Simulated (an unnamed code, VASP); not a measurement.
# Cross-check of CaC2 (C2/m) between VASP and the unnamed code, part 2 of 2

One calculation is typed for both programs; each brings its own data sets. How far apart do they land? The cell is taken from a series of runs on this material, whose earlier steps may have relaxed, scaled, displaced or heated it; both programs get it as it stands.

VASP 6.6.1 and the unnamed code.

So far. Step 2 (VASP: single point, PBE0 form with 40 % exact exchange): The run ends at a pressure of 2.19 GPa, with forces up to 0.28 eV/Å.

In doubt: a hybrid run on one k-point, which bears on gaps, levels and energies.

## (3) the unnamed code: single point, PBE0 form with 40 % exact exchange

Level of this step: the unnamed code beside VASP: Kohn-Sham DFT, plane waves, PBE0 form with 40 % exact exchange (unnamed code).

The unnamed code runs on its PAW soft_1 files.

The same cell, functional and mesh now go to the unnamed code.

Input file input.yaml:

```yaml
crystal:
  lattice:
    - [-9.20420962, 3.77700152, 7.02482054]
    - [4.93484119, -3.77700152, 7.03062279]
    - [9.20420962, 3.77700152, -7.02482054]
  atoms:
    - { symbol: Ca, position: [0.1271203363221, 0.02674170578906, 0.399621369467] }
    - { symbol: Ca, position: [0.1271203363221, 0.5267417057891, 0.899621369467] }
    - { symbol: Ca, position: [0.3771203363221, 0.2767417057891, 0.899621369467] }
    - { symbol: Ca, position: [0.3771203363221, 0.7767417057891, 0.399621369467] }
    - { symbol: Ca, position: [0.6271203363221, 0.02674170578906, 0.899621369467] }
    - { symbol: Ca, position: [0.6271203363221, 0.5267417057891, 0.399621369467] }
    - { symbol: Ca, position: [0.8771203363221, 0.2767417057891, 0.399621369467] }
    - { symbol: Ca, position: [0.8771203363221, 0.7767417057891, 0.899621369467] }
    - { symbol: Ca, position: [0.1228796636779, 0.2232582942109, 0.100378630533] }
    - { symbol: Ca, position: [0.1228796636779, 0.7232582942109, 0.600378630533] }
    - { symbol: Ca, position: [0.3728796636779, 0.4732582942109, 0.600378630533] }
    - { symbol: Ca, position: [0.3728796636779, 0.9732582942109, 0.100378630533] }
    - { symbol: Ca, position: [0.6228796636779, 0.2232582942109, 0.600378630533] }
    - { symbol: Ca, position: [0.6228796636779, 0.7232582942109, 0.100378630533] }
    - { symbol: Ca, position: [0.8728796636779, 0.4732582942109, 0.100378630533] }
    - { symbol: Ca, position: [0.8728796636779, 0.9732582942109, 0.600378630533] }
    - { symbol: C, position: [0.03223346358401, 0.07169343885189, 0.5394599752679] }
    - { symbol: C, position: [0.03223346358401, 0.5716934388519, 0.03945997526788] }
    - { symbol: C, position: [0.282233463584, 0.3216934388519, 0.03945997526788] }
    - { symbol: C, position: [0.282233463584, 0.8216934388519, 0.5394599752679] }
    - { symbol: C, position: [0.532233463584, 0.07169343885189, 0.03945997526788] }
    - { symbol: C, position: [0.532233463584, 0.5716934388519, 0.5394599752679] }
    - { symbol: C, position: [0.782233463584, 0.3216934388519, 0.5394599752679] }
    - { symbol: C, position: [0.782233463584, 0.8216934388519, 0.03945997526788] }
    - { symbol: C, position: [0.217766536416, 0.1783065611481, 0.9605400247321] }
    - { symbol: C, position: [0.217766536416, 0.6783065611481, 0.4605400247321] }
    - { symbol: C, position: [0.467766536416, 0.4283065611481, 0.4605400247321] }
    - { symbol: C, position: [0.467766536416, 0.9283065611481, 0.9605400247321] }
    - { symbol: C, position: [0.717766536416, 0.1783065611481, 0.4605400247321] }
    - { symbol: C, position: [0.717766536416, 0.6783065611481, 0.9605400247321] }
    - { symbol: C, position: [0.967766536416, 0.4283065611481, 0.9605400247321] }
    - { symbol: C, position: [0.967766536416, 0.9283065611481, 0.4605400247321] }
    - { symbol: C, position: [0.02832803160379, 0.2533486759178, 0.225020644314] }
    - { symbol: C, position: [0.02832803160379, 0.7533486759178, 0.725020644314] }
    - { symbol: C, position: [0.2783280316038, 0.00334867591781, 0.225020644314] }
    - { symbol: C, position: [0.2783280316038, 0.5033486759178, 0.725020644314] }
    - { symbol: C, position: [0.5283280316038, 0.2533486759178, 0.725020644314] }
    - { symbol: C, position: [0.5283280316038, 0.7533486759178, 0.225020644314] }
    - { symbol: C, position: [0.7783280316038, 0.00334867591781, 0.725020644314] }
    - { symbol: C, position: [0.7783280316038, 0.5033486759178, 0.225020644314] }
    - { symbol: C, position: [0.2216719683962, 0.4966513240822, 0.774979355686] }
    - { symbol: C, position: [0.2216719683962, 0.9966513240822, 0.274979355686] }
    - { symbol: C, position: [0.4716719683962, 0.2466513240822, 0.774979355686] }
    - { symbol: C, position: [0.4716719683962, 0.7466513240822, 0.274979355686] }
    - { symbol: C, position: [0.7216719683962, 0.4966513240822, 0.274979355686] }
    - { symbol: C, position: [0.7216719683962, 0.9966513240822, 0.774979355686] }
    - { symbol: C, position: [0.9716719683962, 0.2466513240822, 0.274979355686] }
    - { symbol: C, position: [0.9716719683962, 0.7466513240822, 0.774979355686] }
basis:
  ecutwfc: 420.0
  ecutrho_ratio: 4
  xc_grid: 2
  fft_grid_basis: typed
  precision: f64
kpoints:
  mp_grid: { grid: [1, 1, 1] }
hamiltonian:
  xc: { preset: pbe0, exx: 0.4 }
  pseudopotentials:
    kind: paw
    paw: { folder: soft_1, C: "soft_1/C.paw", Ca: "soft_1/Ca.paw" }
scf:
  max_iter: 100
  occupations: { method: fixed }
output:
  forces: true
checkpoint:
  write: "../host.hyb.run"
  compress: false
  write_wavefunctions: true
  write_every: 100000
```

Run with:

```bash
$ dft run input.yaml --threads 4 --pin off --max-ram 9420MiB --backend cpu --events-out ev --progress --plain --runs-dir out
```

Numbers of over 12 decimals in the logs are rounded to 6 here.

The log of the run:

```text
Engine: dft, aarch64-unknown-linux-gnu
Pseudopotentials: kind: paw
Pseudopotential: Ca, paw, valence charge 10, recommended cutoff 420 eV (normal), soft_1/Ca.paw
Pseudopotential: C, paw, valence charge 4, recommended cutoff 420 eV (normal), soft_1/C.paw
Functional definition: unnamed
  parameter a_1 = 0.4
  exchange = (1 - a_1)*pbe_x + a_1*exact_x
  correlation = pbe_c
davidson cushion auto → on  (no smearing: the cushion is to keep the highest requested band from converging to the state above it; pin scf.eigensolver.cushion to override)
Crystal: 48 atoms, lattice volume = 750.699 Å³
Basis set: ecut = 420 eV, 14693 PW (Γ), exchange–correlation on 180×128×180 points (8 copies of the dense FFT grid, shifted against one another)
Bands: 192, of which v1, the nominal top of the filled ones, is band 144 counted from 1 (143 counted from 0)
Symmetry: 32 space group operations
Space group: C2/m (ITA 12), of the structure as read, at distance tolerance 9.1e-5 Å
k-points: 1
Non-local potential: Ca, projectors of the file, l = 0: 3, l = 1: 2, l = 2: 2
Non-local potential: C, projectors of the file, l = 0: 2, l = 1: 2, l = 2: 1
PAW form: soft (Blöchl's): semilocal exchange-correlation on the pseudo side does not see the compensation charge
PAW frozen core: Ca, regenerated for the run's functional, and the local potential with it (the file was generated under x = pbe(κ = 0.804, μ = 0.219515), c = pbe(β = 0.066725))
PAW frozen core: C, regenerated for the run's functional, and the local potential with it (the file was generated under x = pbe(κ = 0.804, μ = 0.219515), c = pbe(β = 0.066725))
PAW one-centre angular grid: Ca, 110 points (default); XC on 64 Gauss nodes
PAW one-centre angular grid: C, 110 points (default); XC on 64 Gauss nodes
Initial density: superposition of atomic densities (chi_scale 0.1, normalization cell, long waves kept (reshape's long-wave potential 0.01 eV rms))
Initial wavefunctions: pseudopotential atomic-orbital guess
Functional: x = pbe(κ = 0.804, μ = 0.219515), c = pbe(β = 0.066725), warm-up for x = 0.6 pbe(κ = 0.804, μ = 0.219515) + 0.4 exact, c = pbe(β = 0.066725)
SCF iter   1: F=—  HF=-37116.044991 eV  |F-HF|=—  |Δ(HF+E_count)|=         —  Δρ=8.81e-2  dr2=5.53e1  ethr=1.00e-1  ⟨swp⟩=8.0  Hψ=708  notcnv=0
preconditioner: auto → none  [insulator: Δε(μ)=4.045 eV  Ē_g=15.635 eV  n_scr=164 (ndim 8)  ℏωp=21.7 eV  f_vac=0.000]
iter 2 solved again at ethr=1.87e-3 eV; its pass at ethr=1.92e-2 eV (dr2=5.39e0 eV) is discarded
SCF iter   2: F=—  HF=-37100.318362 eV  |F-HF|=—  |Δ(HF+E_count)|=    1.57e1  Δρ=3.19e-2  dr2=5.74e0  ethr=1.87e-3  ⟨swp⟩=15.0  Hψ=1119  notcnv=0
SCF iter   3: F=—  HF=-37098.862723 eV  |F-HF|=—  |Δ(HF+E_count)|=    1.46e0  Δρ=1.40e-2  dr2=8.22e-1  ethr=1.87e-3  ⟨swp⟩=6.0  Hψ=595  notcnv=0
SCF iter   4: F=—  HF=-37098.819737 eV  |F-HF|=—  |Δ(HF+E_count)|=   4.30e-2  Δρ=2.80e-3  dr2=2.75e-2  ethr=2.85e-4  ⟨swp⟩=3.0  Hψ=493  notcnv=0
SCF iter   5: F=—  HF=-37098.838879 eV  |F-HF|=—  |Δ(HF+E_count)|=   1.91e-2  Δρ=7.03e-4  dr2=6.77e-3  ethr=9.54e-6  ⟨swp⟩=15.0  Hψ=655  notcnv=0
SCF iter   6: F=-37098.837524 eV  HF=-37098.837474 eV  |F-HF|=4.99e-5  |Δ(HF+E_count)|=   1.40e-3  Δρ=2.72e-4  dr2=4.98e-4  ethr=2.35e-6  ⟨swp⟩=5.0  Hψ=574  notcnv=0
SCF 1 stopped early in 6 iterations: F = -37098.837524 eV  dr2 = 4.98e-4
  greatest PAW one-centre occupation: 0.995 electrons in one spin orbital (limit 2), on the Ca atom at site 15 (counted from 0), in its partial waves of l = 0
Initial density: handed on by an earlier stage of this run
Initial wavefunctions: those handed on with the density
Functional: x = 0.6 pbe(κ = 0.804, μ = 0.219515) + 0.4 exact, c = pbe(β = 0.066725)
Exchange kernel: α = 0.4000, full range, Wigner–Seitz truncation, v(0) = 2796.0244 eV·Å³, q-mesh 1×1×1, nearest image of the exchange supercell L = 7.55 Å, pair-density grid 45×60×75, without the augmentation charges, whose exchange is taken in its separable form (the finest that the files' search goes to)
Frozen-core exchange: fock
SCF iter   1: F=—  HF=-37130.429675 eV  |F-HF|=—  |Δ(HF+E_count)|=         —  Δρ=7.25e-3  dr2=2.59e-1  ethr=1.73e-6  ⟨swp⟩=10.0  Hψ=1206  notcnv=0
preconditioner: auto → none  [insulator: Δε(μ)=6.567 eV  Ē_g=19.781 eV  n_scr=164 (ndim 8)  ℏωp=21.7 eV  f_vac=0.000]
SCF iter   2: F=—  HF=-37130.302334 eV  |F-HF|=—  |Δ(HF+E_count)|=   1.27e-1  Δρ=2.79e-3  dr2=8.09e-2  ethr=1.73e-6  ⟨swp⟩=7.0  Hψ=814  notcnv=0
SCF iter   3: F=—  HF=-37130.740781 eV  |F-HF|=—  |Δ(HF+E_count)|=   4.38e-1  Δρ=1.32e-3  dr2=1.40e-2  ethr=1.73e-6  ⟨swp⟩=7.0  Hψ=871  notcnv=0
SCF iter   4: F=—  HF=-37130.734529 eV  |F-HF|=—  |Δ(HF+E_count)|=   6.25e-3  Δρ=1.83e-4  dr2=4.24e-3  ethr=1.73e-6  ⟨swp⟩=5.0  Hψ=595  notcnv=0
SCF iter   5: F=—  HF=-37130.760555 eV  |F-HF|=—  |Δ(HF+E_count)|=   2.60e-2  Δρ=4.13e-4  dr2=1.64e-3  ethr=1.18e-7  ⟨swp⟩=7.0  Hψ=851  notcnv=0
SCF iter   6: F=—  HF=-37130.759862 eV  |F-HF|=—  |Δ(HF+E_count)|=   6.94e-4  Δρ=2.27e-5  dr2=4.19e-4  ethr=1.18e-7  ⟨swp⟩=5.0  Hψ=642  notcnv=0
SCF iter   7: F=-37130.761851 eV  HF=-37130.761925 eV  |F-HF|=7.35e-5  |Δ(HF+E_count)|=   2.06e-3  Δρ=1.17e-4  dr2=1.23e-4  ethr=1.49e-9  ⟨swp⟩=10.0  Hψ=1045  notcnv=0
SCF 2 stopped early in 7 iterations: F = -37130.761851 eV  dr2 = 1.23e-4
  Residual-converged pass: ⟨swp⟩=3.0  Hψ=430  notcnv=0  max |occ|·‖R‖ = 6.3e-6 eV (tolerance 6.7e-6 eV)  dr2=1.23e-4  dr2_onsite=2.44e-6  max |Δocc| = 0.0e0
  greatest PAW one-centre occupation: 0.996 electrons in one spin orbital (limit 2), on the Ca atom at site 15 (counted from 0), in its partial waves of l = 0
hybrid outer 1: dexx = +6.224e-1 eV, tail = 6.37e-4 eV
Exchange kernel: α = 0.4000, full range, Wigner–Seitz truncation, v(0) = 2796.0244 eV·Å³, q-mesh 1×1×1, nearest image of the exchange supercell L = 7.55 Å, pair-density grid 45×60×75, without the augmentation charges, whose exchange is taken in its separable form (the finest that the files' search goes to)
Frozen-core exchange: fock
SCF iter   1: F=—  HF=-37130.760993 eV  |F-HF|=—  |Δ(HF+E_count)|=         —  Δρ=5.56e-5  dr2=1.24e-5  ethr=1.11e-6  ⟨swp⟩=6.0  Hψ=504  notcnv=0
preconditioner: auto → none  [insulator: Δε(μ)=6.548 eV  Ē_g=19.829 eV  n_scr=164 (ndim 8)  ℏωp=21.7 eV  f_vac=0.000]
SCF iter   2: F=—  HF=-37130.761010 eV  |F-HF|=—  |Δ(HF+E_count)|=   1.70e-5  Δρ=3.17e-5  dr2=5.96e-6  ethr=3.00e-9  ⟨swp⟩=7.0  Hψ=767  notcnv=0
SCF iter   3: F=—  HF=-37130.761010 eV  |F-HF|=—  |Δ(HF+E_count)|=   3.01e-7  Δρ=1.60e-5  dr2=1.39e-6  ethr=1.97e-9  ⟨swp⟩=9.0  Hψ=573  notcnv=0
SCF iter   4: F=—  HF=-37130.761010 eV  |F-HF|=—  |Δ(HF+E_count)|=   1.10e-8  Δρ=4.60e-6  dr2=1.97e-7  ethr=4.77e-10  ⟨swp⟩=8.0  Hψ=649  notcnv=0
SCF iter   5: F=-37130.761010 eV  HF=-37130.761010 eV  |F-HF|=6.89e-8  |Δ(HF+E_count)|=   6.42e-8  Δρ=2.65e-6  dr2=7.70e-8  ethr=5.77e-11  ⟨swp⟩=9.0  Hψ=615  notcnv=0
SCF 3 converged in 5 iterations: F = -37130.761010 eV  dr2 = 7.70e-8
  Residual-converged pass: ⟨swp⟩=3.0  Hψ=400  notcnv=0  max |occ|·‖R‖ = 2.1e-6 eV (tolerance 2.2e-6 eV)  dr2=7.80e-8  dr2_onsite=2.58e-9  max |Δocc| = 0.0e0
hybrid outer 2: dexx = +2.213e-5 eV, tail = 3.11e-7 eV, Δε = 4.31e-3 eV (about 1.31e-4 eV left of the loop's levels), ΔF = 1.03e-2 eV/Å (tail 9.91e-4)
the search or the solves at the SCF's close seem to have found levels that the self-consistency loop had missed (the run counts 2). By its estimate they hold under 1e-12 electrons; where the run keeps them, the occupations were computed again with them
hybrid SCF converged: 2 outer / 12 inner (+6 warm-up), last move |dexx| = 2.21e-5 eV, tail = 3.11e-7 eV
Stability not checked: this state was not tested for a lower state beside it, because the functional holds exact exchange (a hybrid, or Hartree-Fock), whose exchange loop this test does not read (fock_operator; see scf.lower_state_search)
Free energy (F): -37130.761012 eV
Frozen-core exchange: fock
Harris-Foulkes:  -37130.761012 eV  (|F-HF|=6.89e-8)
Internal energy: -37130.761012 eV  (E = F + TS)
E sigma→0 (E₀):  -37130.761012 eV
Fermi energy:    2.557338 eV
--- Per-component energies (eV) ---
  E_band       = -3362.458178
  E_kinetic    = 6776.097862
  E_local      = -15114.383278  (includes V_loc(G=0)·N_el)
  E_nonlocal   = 2210.291915
  E_hartree    = 4754.504988
  E_xc         = -2245.339226
  E_vxc        = -2775.029231  (∫ρ·V_xc dr)
  E_exx        = -1370.850043  (= α·E_x^exact, valence–valence)
  E_paw        = -16994.260657  (= ΣΔE_a)
  E_vpaw       = -1226.746815  (= ΣTr[D̂ρ^β])
  E_aug_tail   = 0.000483  (compensation charges beyond the density's cutoff)
  E_ewald      = -15142.268310
  E_core_change = -4.554752  (= ΣΔE_core)
  E_smearing   = -0.000000  (= −TS)
  E_closure    = 0.000005  (closes the sum)
  Σ components = -37130.761012   (vs F -37130.761012, Δ=0.00e0)
--- Forces (eV/Å), atoms counted from 1 ---
  atom   1  Ca    -0.00327046    -0.00000000     0.00521885
  atom   2  Ca    -0.00327046    -0.00000000     0.00521885
  atom   3  Ca    -0.00327046    -0.00000000     0.00521885
  atom   4  Ca    -0.00327046    -0.00000000     0.00521885
  atom   5  Ca    -0.00327046    -0.00000000     0.00521885
  atom   6  Ca    -0.00327046    -0.00000000     0.00521885
  atom   7  Ca    -0.00327046    -0.00000000     0.00521885
  atom   8  Ca    -0.00327046    -0.00000000     0.00521885
  atom   9  Ca     0.00327046     0.00000000    -0.00521885
  atom  10  Ca     0.00327046     0.00000000    -0.00521885
  atom  11  Ca     0.00327046     0.00000000    -0.00521885
  atom  12  Ca     0.00327046     0.00000000    -0.00521885
  atom  13  Ca     0.00327046     0.00000000    -0.00521885
  atom  14  Ca     0.00327046     0.00000000    -0.00521885
  atom  15  Ca     0.00327046     0.00000000    -0.00521885
  atom  16  Ca     0.00327046     0.00000000    -0.00521885
  atom  17  C      0.00188582     0.00000000    -0.00012992
  atom  18  C      0.00188582     0.00000000    -0.00012992
  atom  19  C      0.00188582     0.00000000    -0.00012992
  atom  20  C      0.00188582     0.00000000    -0.00012992
  atom  21  C      0.00188582     0.00000000    -0.00012992
  atom  22  C      0.00188582     0.00000000    -0.00012992
  atom  23  C      0.00188582     0.00000000    -0.00012992
  atom  24  C      0.00188582     0.00000000    -0.00012992
[...]
atom  41  C     -0.00376584    -0.00000000     0.00304924
  atom  42  C     -0.00376584    -0.00000000     0.00304924
  atom  43  C     -0.00376584    -0.00000000     0.00304924
  atom  44  C     -0.00376584    -0.00000000     0.00304924
  atom  45  C     -0.00376584    -0.00000000     0.00304924
  atom  46  C     -0.00376584    -0.00000000     0.00304924
  atom  47  C     -0.00376584    -0.00000000     0.00304924
  atom  48  C     -0.00376584    -0.00000000     0.00304924
  max |Σ_I F_I| component: 6.94e-18 eV/Å
--- Band table (eV) ---
  k-point 0: bands = [... 140 lower, 2.2976, 2.3847, 2.3847, 2.5573, 9.1053, 9.1053, 9.1619, 9.1789, ... 26 higher]
  guard bands above this table: 18 of the run's 192 bands. The solve was not asked for them (output.publish_guard_bands: true or output.eigenvalues: true publishes all)
```

It took 67 s on 4 threads of Arm Neoverse V2, shared host; peak memory 1.8 GiB.

## (4) Comparison

Known differences besides the potentials themselves: exact exchange at q = 0 is treated differently, which shows on coarse meshes; VASP keeps PBE cores, the unnamed code makes them for the functional; fixed occupations in the unnamed code, narrow Gaussian smearing in VASP; the cutoff is 420 eV in the unnamed code and 520 eV in VASP (PREC = Accurate, projectors in real space); VASP takes a coarser grid for exact exchange (PRECFOCK = Fast). Total energies have different zeros and are not compared.

Both answers:

| quantity | unnamed code | VASP | difference |
| --- | --- | --- | --- |
| gap on the k mesh (eV) | 6.548 | 6.648 | -0.100 |

Forces on 7 of the 48 atoms, those with the largest forces and the largest differences (eV/Å; atoms numbered as in POSCAR):

| atom | unnamed code x, y, z | VASP x, y, z |
| --- | --- | --- |
| C26 | -0.002, 0.000, 0.000 | -0.189, 0.000, -0.209 |
| C27 | -0.002, 0.000, 0.000 | -0.189, 0.000, -0.209 |
| C28 | -0.002, 0.000, 0.000 | -0.189, 0.000, -0.209 |
| C29 | -0.002, 0.000, 0.000 | -0.189, 0.000, -0.209 |
| C30 | -0.002, 0.000, 0.000 | -0.189, 0.000, -0.209 |
| C31 | -0.002, 0.000, 0.000 | -0.189, 0.000, -0.209 |
| C32 | -0.002, 0.000, 0.000 | -0.189, 0.000, -0.209 |

The forces differ by 122 meV/Å r.m.s., where the r.m.s. force is 0.003 eV/Å in the unnamed code and 0.122 eV/Å in VASP: the atoms lie near their places of rest in the unnamed code, so a percentage would say little (all taken over all components). A gap on the mesh is an upper bound, since the band edges may lie between its points.

## (5) What came out

```json
{"r.m.s. force difference (single point, PBE0 form with 40 % exact exchange)": "122 meV/Å", "difference in gap on the k mesh (single point, PBE0 form with 40 % exact exchange)": "-0.10 eV"}
```

What this shows: The r.m.s. force difference is 122 meV/Å (single point, PBE0 form with 40 % exact exchange), beyond the 12 meV/Å picked in this series as the mark of a large difference. By the marks of this series, far apart in the single point, PBE0 form with 40 % exact exchange pair: the r.m.s. force difference, 122 meV/Å and the difference in gap on the k mesh, -0.10 eV. What causes the difference of the single point, PBE0 form with 40 % exact exchange pair stays open here. How closely two codes agree says nothing of how well the functional describes the real material.

[Lines on the potential files, build, host, timing and source positions are cut from VASP's logs without a mark.]

[Logs are printed without paths, hosts, clocks, repeated set-up lines and the standing remarks that a program may print on its own settings, such as how far it seeks lower states.]

[Hosts, paths, dates, database ids (printed as entryN), source tags and the programs' standing remarks are cut or masked in the printed files.]

[VASP runs that did not converge can be left out without a line of their own.]
